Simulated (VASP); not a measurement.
# Ca8SF15 (a cell with a defect) in VASP: further runs, part 2 of 2

VASP 6.6.1. The steps go on from the part before.

## 4. Electric field gradients, r2SCAN (Ca vacancy, charge -2, r2SCAN at the relaxed positions)

The input, POSCAR:

```
Ca7F16
1.0
    0.0000000000      5.5160519364      5.5160519364
    5.5160519364      0.0000000000      5.5160519364
    5.5160519364      5.5160519364      0.0000000000
Ca F
7 16
Direct
    0.0000000000      0.0000000000      0.5000000000
    0.0000000000      0.5000000000      0.0000000000
    0.0000000000      0.5000000000      0.5000000000
    0.5000000000      0.0000000000      0.0000000000
    0.5000000000      0.0000000000      0.5000000000
    0.5000000000      0.5000000000      0.0000000000
    0.5000000000      0.5000000000      0.5000000000
    0.3789844922      0.3789844922      0.3789844922
    0.3789844922      0.3789844922      0.8630465235
    0.3789844922      0.8630465235      0.3789844922
    0.4116387981      0.8627870673      0.8627870673
    0.8630465235      0.3789844922      0.3789844922
    0.8627870673      0.4116387981      0.8627870673
    0.8627870673      0.8627870673      0.4116387981
    0.8627870673      0.8627870673      0.8627870673
    0.1372129327      0.1372129327      0.1372129327
    0.1372129327      0.1372129327      0.5883612019
    0.1372129327      0.5883612019      0.1372129327
    0.1369534765      0.6210155078      0.6210155078
    0.5883612019      0.1372129327      0.1372129327
    0.6210155078      0.1369534765      0.6210155078
    0.6210155078      0.6210155078      0.1369534765
    0.6210155078      0.6210155078      0.6210155078
```

The input, INCAR.step1:

```
SYSTEM = Ca7F16
PREC = Accurate
ENCUT = 520
ISMEAR = -1
SIGMA = 0.01
LREAL = Auto
LASPH = .TRUE.
NELM = 60
NELECT = 184.0
NBANDS = 108
GGA = PE
ALGO = Normal
EDIFF = 1E-4
LWAVE = .TRUE.
LCHARG = .FALSE.
```

The input, INCAR.step2:

```
SYSTEM = Ca7F16
PREC = Accurate
ENCUT = 520
EDIFF = 1E-8
ISMEAR = -1
SIGMA = 0.01
LREAL = Auto
LASPH = .TRUE.
NELM = 60
ALGO = Normal
ISIF = 2
LWAVE = .FALSE.
LCHARG = .FALSE.
METAGGA = R2SCAN
LMIXTAU = .TRUE.
LEFG = .TRUE.
NELECT = 184.0
NBANDS = 108
ISTART = 1
```

The input, KPOINTS:

```
regular mesh
0
G
  3 3 3
  0 0 0
```

Potentials or basis: VASP PAW PBE potentials, release 64 (Ca_sv, F).

Launch:

```sh
$ cat potpaw_PBE.64/Ca_sv/POTCAR potpaw_PBE.64/F/POTCAR > POTCAR
$ cp INCAR.step1 INCAR
$ mpirun -np 1 vasp_std > vasp.out
$ cp INCAR.step2 INCAR
$ mpirun -np 1 vasp_std > vasp.out
```

OUTCAR:

```text
SYSTEM = Ca7F16
   PREC = Accurate
   ENCUT = 520
   EDIFF = 1E-8
   ISMEAR = -1
   LREAL = Auto
   LASPH = .TRUE.
   NELM = 60
   ISIF = 2
   METAGGA = R2SCAN
   NELECT = 184.0
   ISTART = 1

 ion  position               nearest neighbor table
   1  0.000  0.000  0.500-  15 2.32  16 2.32  14 2.32  17 2.32  10 2.41  12 2.41  19 2.41  21 2.41

   2  0.000  0.500  0.000-  15 2.32  16 2.32  13 2.32  18 2.32   9 2.41  12 2.41  19 2.41  22 2.41

   3  0.000  0.500  0.500-  13 2.32  14 2.32  17 2.32  18 2.32  12 2.41  19 2.41   8 2.41  23 2.41
[... 11 lines left out ...]
  10  0.379  0.863  0.379-   7 2.31   5 2.41   1 2.41   4 2.41
  11  0.412  0.863  0.863-   5 2.32   6 2.32   4 2.32
  12  0.863  0.379  0.379-   7 2.31   3 2.41   1 2.41   2 2.41
  13  0.863  0.412  0.863-   3 2.32   6 2.32   2 2.32
  14  0.863  0.863  0.412-   3 2.32   5 2.32   1 2.32
  15  0.863  0.863  0.863-   2 2.32   4 2.32   1 2.32
  16  0.137  0.137  0.137-   2 2.32   4 2.32   1 2.32
  17  0.137  0.137  0.588-   3 2.32   5 2.32   1 2.32
  18  0.137  0.588  0.137-   3 2.32   6 2.32   2 2.32
  19  0.137  0.621  0.621-   7 2.31   3 2.41   1 2.41   2 2.41
  20  0.588  0.137  0.137-   5 2.32   6 2.32   4 2.32
  21  0.621  0.137  0.621-   7 2.31   5 2.41   1 2.41   4 2.41
  22  0.621  0.621  0.137-   7 2.31   6 2.41   2 2.41   4 2.41
  23  0.621  0.621  0.621-   7 2.31   5 2.41   6 2.41   3 2.41

  LATTYP: Found a face centered cubic cell.
 ALAT       =    11.0321038728

  Lattice vectors:

 A1 = (   0.0000000000,   5.5160519364,   5.5160519364)
 A2 = (   5.5160519364,   0.0000000000,   5.5160519364)
 A3 = (   5.5160519364,   5.5160519364,   0.0000000000)

Analysis of symmetry for initial positions (statically):
=====================================================================
 Subroutine PRICEL returns:
 Original cell was already a primitive cell.
[... 640 lines left out ...]
  energy-cutoff  :      520.00
  volume of cell :      335.67
      direct lattice vectors                 reciprocal lattice vectors
     0.000000000  5.516051936  5.516051936    -0.090644542  0.090644542  0.090644542
     5.516051936  0.000000000  5.516051936     0.090644542 -0.090644542  0.090644542
     5.516051936  5.516051936  0.000000000     0.090644542  0.090644542 -0.090644542

 POSITION                                       TOTAL-FORCE (eV/Angst)
 -----------------------------------------------------------------------------------
      2.75803      2.75803      0.00000         0.000000      0.000000      0.000000
      2.75803      0.00000      2.75803         0.000000      0.000000      0.000000
      5.51605      2.75803      2.75803         0.000000      0.000000      0.000000
      0.00000      2.75803      2.75803         0.000000      0.000000      0.000000
      2.75803      5.51605      2.75803         0.000000      0.000000      0.000000
      2.75803      2.75803      5.51605         0.000000      0.000000      0.000000
[... 15 lines left out ...]
      4.18100      4.18100      6.85111        -0.008674     -0.008674      0.008674
      6.85111      6.85111      6.85111         0.008674      0.008674      0.008674
 -----------------------------------------------------------------------------------
    total drift:                               -0.000000     -0.000000      0.000000

  FREE ENERGIE OF THE ION-ELECTRON SYSTEM (eV)
  ---------------------------------------------------
  free  energy   TOTEN  =      -190.0552833372 eV

  energy  without entropy=     -190.0552833372  energy(sigma->0) =     -190.05528334

 Electric field gradients (V/A^2)
---------------------------------------------------------------------
 ion       V_xx      V_yy      V_zz      V_xy      V_xz      V_yz
---------------------------------------------------------------------
   1       6.949     6.949   -13.898   -12.222     0.000     0.000
   2       6.949   -13.898     6.949     0.000   -12.222     0.000
   3     -13.898     6.949     6.949     0.000     0.000    12.222
   4     -13.898     6.949     6.949     0.000     0.000   -12.222
   5       6.949   -13.898     6.949     0.000    12.222     0.000
   6       6.949     6.949   -13.898    12.222     0.000     0.000
[... 15 lines left out ...]
  22       0.001     0.001    -0.001    -4.141     4.148     4.148
  23      -0.000    -0.000     0.000    -4.140    -4.140    -4.140
---------------------------------------------------------------------

 Electric field gradients after diagonalization (V/A^2)
 (convention: |V_zz| > |V_xx| > |V_yy|)
----------------------------------------------------------------------
 ion       V_xx      V_yy      V_zz     asymmetry (V_yy - V_xx)/ V_zz
----------------------------------------------------------------------
   1     -13.898    -5.274    19.171       0.450
   2     -13.898    -5.274    19.171       0.450
   3     -13.898    -5.273    19.171       0.450
   4     -13.898    -5.274    19.171       0.450
   5     -13.898    -5.273    19.171       0.450
   6     -13.898    -5.273    19.171       0.450
[... 15 lines left out ...]
  22       4.149     4.142    -8.291       0.001
  23       4.140     4.140    -8.280       0.000
----------------------------------------------------------------------

           NMR quadrupolar parameters

 Cq : quadrupolar parameter    Cq=e*Q*V_zz/h
 eta: asymmetry parameters     (V_yy - V_xx)/ V_zz
 Q  : nuclear electric quadrupole moment in mb (millibarn)
----------------------------------------------------------------------
 ion       Cq(MHz)       eta       Q (mb)
----------------------------------------------------------------------
   1       0.046       0.450       1.000
   2       0.046       0.450       1.000
   3       0.046       0.450       1.000
   4       0.046       0.450       1.000
   5       0.046       0.450       1.000
   6       0.046       0.450       1.000
[... 15 lines left out ...]
  22      -0.020       0.001       1.000
  23      -0.020       0.000       1.000
----------------------------------------------------------------------
```

OUTCAR.step1:

```text
SYSTEM = Ca7F16
   PREC = Accurate
   ENCUT = 520
   ISMEAR = -1
   LREAL = Auto
   LASPH = .TRUE.
[... 704 lines left out ...]
      2.75803      2.75803      5.51605        -0.000000     -0.000000      0.000000
[... 15 lines left out ...]
      4.18100      4.18100      6.85111        -0.004008     -0.004008      0.004008
      6.85111      6.85111      6.85111         0.004008      0.004008      0.004008
 -----------------------------------------------------------------------------------
    total drift:                               -0.000000     -0.000000      0.000000

  FREE ENERGIE OF THE ION-ELECTRON SYSTEM (eV)
  ---------------------------------------------------
  free  energy   TOTEN  =      -126.8177778705 eV

  energy  without entropy=     -126.8177778705  energy(sigma->0) =     -126.81777787
```

Wall time 14 min (1 thread of Intel Xeon 6975P-C (Granite Rapids), shared host); peak memory 0.55 GiB.

Results:

* Free energy: -190.0553 eV
* Largest force: 0.088 eV/Å
* Band gap on the k mesh: 7.61 eV, direct

Forces in eV/Å, atoms in the order of the input:
```
Ca   0.000  0.000  0.000
Ca   0.000  0.000  0.000
Ca   0.000  0.000  0.000
Ca   0.000  0.000  0.000
Ca   0.000  0.000  0.000
Ca   0.000  0.000  0.000
Ca   0.000  0.000  0.000
F   -0.009 -0.009 -0.009
F    0.009  0.009 -0.009
F    0.009 -0.009  0.009
F   -0.051  0.051  0.051
F   -0.009  0.009  0.009
F    0.051 -0.051  0.051
F    0.051  0.051 -0.051
F   -0.051 -0.051 -0.051
F    0.051  0.051  0.051
F   -0.051 -0.051  0.051
F   -0.051  0.051 -0.051
F    0.009 -0.009 -0.009
F    0.051 -0.051 -0.051
F   -0.009  0.009 -0.009
F   -0.009 -0.009  0.009
F    0.009  0.009  0.009
```

Electric field gradients, principal values (V/Å²):
```tsv
atom	Vxx	Vyy	Vzz
1 Ca	-5.274	-13.898	19.171
2 Ca	-5.274	-13.898	19.171
3 Ca	-5.273	-13.898	19.171
4 Ca	-5.274	-13.898	19.171
5 Ca	-5.273	-13.898	19.171
6 Ca	-5.273	-13.898	19.171
7 Ca	0.000	0.000	0.000
8 F	4.140	4.140	-8.280
9 F	4.142	4.149	-8.291
10 F	4.142	4.149	-8.291
11 F	9.872	9.878	-19.749
12 F	4.142	4.149	-8.291
13 F	9.872	9.878	-19.749
14 F	9.872	9.878	-19.749
15 F	9.869	9.869	-19.738
16 F	9.869	9.869	-19.738
17 F	9.872	9.878	-19.749
18 F	9.872	9.878	-19.749
19 F	4.142	4.149	-8.291
20 F	9.872	9.878	-19.749
21 F	4.142	4.149	-8.291
22 F	4.142	4.149	-8.291
23 F	4.140	4.140	-8.280
```

Caveat: the cell carries a net charge on a neutralising background, which shifts energy and pressure; the cell is charged against a uniform background, so pressure and absolute levels hang on convention; the PAW data sets were made with another functional, which shifts forces and pressure a little.

## 5. Electric field gradients, PBE

The input, INCAR:

```
SYSTEM = Ca7F16
PREC = Accurate ; ENCUT = 520
EDIFF = 1E-8 ; ISMEAR = -1
SIGMA = 0.01 ; LREAL = Auto
LASPH = .TRUE. ; NELM = 100
ALGO = Fast ; ISIF = 2
LWAVE = .FALSE. ; LCHARG = .FALSE.
GGA = PE ; LEFG = .TRUE.
NELECT = 184.0 ; NBANDS = 108
```

The input, KPOINTS:

```
Automatic mesh
0
G
  3 3 3
  0 0 0
```

The input, POSCAR:

```
Ca7F16
1.0
    0.0000000000      5.5160519364      5.5160519364
    5.5160519364      0.0000000000      5.5160519364
    5.5160519364      5.5160519364      0.0000000000
Ca F
7 16
Direct
    0.0000000000      0.0000000000      0.5000000000
    0.0000000000      0.5000000000      0.0000000000
    0.0000000000      0.5000000000      0.5000000000
    0.5000000000      0.0000000000      0.0000000000
    0.5000000000      0.0000000000      0.5000000000
    0.5000000000      0.5000000000      0.0000000000
    0.5000000000      0.5000000000      0.5000000000
    0.3750000000      0.3750000000      0.3750000000
    0.3750000000      0.3750000000      0.8750000000
    0.3750000000      0.8750000000      0.3750000000
    0.3750000000      0.8750000000      0.8750000000
    0.8750000000      0.3750000000      0.3750000000
    0.8750000000      0.3750000000      0.8750000000
    0.8750000000      0.8750000000      0.3750000000
    0.8750000000      0.8750000000      0.8750000000
    0.1250000000      0.1250000000      0.1250000000
    0.1250000000      0.1250000000      0.6250000000
    0.1250000000      0.6250000000      0.1250000000
    0.1250000000      0.6250000000      0.6250000000
    0.6250000000      0.1250000000      0.1250000000
    0.6250000000      0.1250000000      0.6250000000
    0.6250000000      0.6250000000      0.1250000000
    0.6250000000      0.6250000000      0.6250000000
```

Potentials or basis: VASP PAW PBE potentials, release 64 (Ca_sv, F).

Launch:

```sh
$ cat potpaw_PBE.64/Ca_sv/POTCAR potpaw_PBE.64/F/POTCAR > POTCAR
$ mpirun -np 1 vasp_std > vasp.out
```

OUTCAR:

```text
SYSTEM = Ca7F16
   PREC = Accurate
   ENCUT = 520
   EDIFF = 1E-8
   ISMEAR = -1
   LREAL = Auto
   LASPH = .TRUE.
   NELM = 100
   ISIF = 2
   GGA = PE
   NELECT = 184.0

 ion  position               nearest neighbor table
   1  0.000  0.000  0.500-  10 2.39  12 2.39  14 2.39  15 2.39  16 2.39  17 2.39  19 2.39  21 2.39

   2  0.000  0.500  0.000-   9 2.39  12 2.39  13 2.39  15 2.39  16 2.39  18 2.39  19 2.39  22 2.39

   3  0.000  0.500  0.500-   8 2.39  12 2.39  13 2.39  14 2.39  17 2.39  18 2.39  19 2.39  23 2.39
[... 11 lines left out ...]
  10  0.375  0.875  0.375-   1 2.39   4 2.39   5 2.39   7 2.39
  11  0.375  0.875  0.875-   4 2.39   5 2.39   6 2.39
  12  0.875  0.375  0.375-   1 2.39   2 2.39   3 2.39   7 2.39
  13  0.875  0.375  0.875-   2 2.39   3 2.39   6 2.39
  14  0.875  0.875  0.375-   1 2.39   3 2.39   5 2.39
  15  0.875  0.875  0.875-   1 2.39   2 2.39   4 2.39
  16  0.125  0.125  0.125-   1 2.39   2 2.39   4 2.39
  17  0.125  0.125  0.625-   1 2.39   3 2.39   5 2.39
  18  0.125  0.625  0.125-   2 2.39   3 2.39   6 2.39
  19  0.125  0.625  0.625-   1 2.39   2 2.39   3 2.39   7 2.39
  20  0.625  0.125  0.125-   4 2.39   5 2.39   6 2.39
  21  0.625  0.125  0.625-   1 2.39   4 2.39   5 2.39   7 2.39
  22  0.625  0.625  0.125-   2 2.39   4 2.39   6 2.39   7 2.39
  23  0.625  0.625  0.625-   3 2.39   5 2.39   6 2.39   7 2.39

  LATTYP: Found a face centered cubic cell.
[... 693 lines left out ...]

 Electric field gradients (V/A^2)
---------------------------------------------------------------------
 ion       V_xx      V_yy      V_zz      V_xy      V_xz      V_yz
---------------------------------------------------------------------
   1      -0.118    -0.118     0.236   -12.731     0.000     0.000
   2      -0.118     0.236    -0.118     0.000   -12.731     0.000
   3       0.236    -0.118    -0.118     0.000     0.000    12.731
   4       0.236    -0.118    -0.118     0.000     0.000   -12.731
   5      -0.118     0.236    -0.118     0.000    12.731     0.000
   6      -0.118    -0.118     0.236    12.731     0.000     0.000
[... 15 lines left out ...]
  22      -0.000    -0.000     0.000     1.715    -1.715    -1.715
  23      -0.000    -0.000     0.000     1.715     1.715     1.715
---------------------------------------------------------------------

 Electric field gradients after diagonalization (V/A^2)
 (convention: |V_zz| > |V_xx| > |V_yy|)
----------------------------------------------------------------------
 ion       V_xx      V_yy      V_zz     asymmetry (V_yy - V_xx)/ V_zz
----------------------------------------------------------------------
   1      12.613     0.236   -12.849       0.963
   2      12.613     0.236   -12.849       0.963
   3      12.613     0.236   -12.849       0.963
   4      12.613     0.236   -12.849       0.963
   5      12.613     0.236   -12.849       0.963
   6      12.613     0.236   -12.849       0.963
[... 15 lines left out ...]
  22      -1.715    -1.715     3.430       0.000
  23      -1.715    -1.715     3.430       0.000
----------------------------------------------------------------------

           NMR quadrupolar parameters

 Cq : quadrupolar parameter    Cq=e*Q*V_zz/h
 eta: asymmetry parameters     (V_yy - V_xx)/ V_zz
 Q  : nuclear electric quadrupole moment in mb (millibarn)
----------------------------------------------------------------------
 ion       Cq(MHz)       eta       Q (mb)
----------------------------------------------------------------------
   1      -0.031       0.963       1.000
   2      -0.031       0.963       1.000
   3      -0.031       0.963       1.000
   4      -0.031       0.963       1.000
   5      -0.031       0.963       1.000
   6      -0.031       0.963       1.000
[... 15 lines left out ...]
  22       0.008       0.000       1.000
  23       0.008       0.000       1.000
----------------------------------------------------------------------
```

stdout:

```text
POSCAR found type information on POSCAR CaF
[... 47 lines left out ...]
 num prob  num prob  num prob  num prob  num prob  num prob  num prob  num prob  num prob  num prob  num prob  num prob  num prob  num prob  num prob  num prob WARNING in EDDRMM: call to ZHEGV failed, returncode =   8  4     55
 num prob  num prob  num prob  num prob  num prob  num prob  num prob  num prob  num prob  num prob  num prob  num prob  num prob  num prob  num prob  num prob  num prob  num prob  num prob  num prob  num prob  num prob  num prob  num prob  num prob RMM:  37    -0.125682537161E+03   -0.33469E-07   -0.46839E-08   858   0.758E-04    0.188E-04
 num prob  num prob  num prob  num prob  num prob  num prob  num prob  num prob  num prob  num prob  num prob  num prob  num prob  num prob  num prob  num prob  num prob  num prob  num prob  num prob  num prob  num prob  num prob  num prob  num prob  num prob  num prob  nu
```

Run time: 13 min. Hardware: 1 thread of Intel Xeon 6975P-C (Granite Rapids), shared host; peak memory 0.51 GiB.

What came out:

```yaml
Free_energy: -125.6825 eV
Largest_force: 1.134 eV/Å
Band_gap_on_the_k_mesh: 6.23 eV, direct
```

Forces in eV/Å, atoms in the order of the input:
```
Ca   0.000  0.000  0.000
Ca   0.000  0.000  0.000
Ca   0.000  0.000  0.000
Ca   0.000  0.000  0.000
Ca   0.000  0.000  0.000
Ca   0.000  0.000  0.000
Ca   0.000  0.000  0.000
F    0.222  0.222  0.222
F   -0.222 -0.222  0.222
F   -0.222  0.222 -0.222
F   -0.655  0.655  0.655
F    0.222 -0.222 -0.222
F    0.655 -0.655  0.655
F    0.655  0.655 -0.655
F   -0.655 -0.655 -0.655
F    0.655  0.655  0.655
F   -0.655 -0.655  0.655
F   -0.655  0.655 -0.655
F   -0.222  0.222  0.222
F    0.655 -0.655 -0.655
F    0.222 -0.222  0.222
F    0.222  0.222 -0.222
F   -0.222 -0.222 -0.222
```

Levels at points of the mesh, in eV from the valence-band top:
| k point | band 88 | band 89 | band 90 | band 91 | band 92 | band 93 | band 94 | band 95 | band 96 | band 97 |
| --- | --- | --- | --- | --- | --- | --- | --- | --- | --- | --- |
| (0.00, 0.00, 0.00) | -0.26 | -0.26 | -0.24 | -0.24 | 0.00 | 6.23 | 6.92 | 6.92 | 7.02 | 7.81 |

Electric field gradients, principal values (V/Å²):
```csv
atom,Vxx,Vyy,Vzz
1 Ca,0.236,12.613,-12.849
2 Ca,0.236,12.613,-12.849
3 Ca,0.236,12.613,-12.849
4 Ca,0.236,12.613,-12.849
5 Ca,0.236,12.613,-12.849
6 Ca,0.236,12.613,-12.849
7 Ca,0.000,0.000,0.000
8 F,-1.715,-1.715,3.430
9 F,-1.715,-1.715,3.430
10 F,-1.715,-1.715,3.430
11 F,11.921,11.921,-23.842
12 F,-1.715,-1.715,3.430
13 F,11.921,11.921,-23.842
14 F,11.921,11.921,-23.842
15 F,11.921,11.921,-23.842
16 F,11.921,11.921,-23.842
17 F,11.921,11.921,-23.842
18 F,11.921,11.921,-23.842
19 F,-1.715,-1.715,3.430
20 F,11.921,11.921,-23.842
21 F,-1.715,-1.715,3.430
22 F,-1.715,-1.715,3.430
23 F,-1.715,-1.715,3.430
```

Caveat: the cell carries a net charge on a neutralising background, which shifts energy and pressure; the cell is charged against a uniform background, so pressure and absolute levels hang on convention.
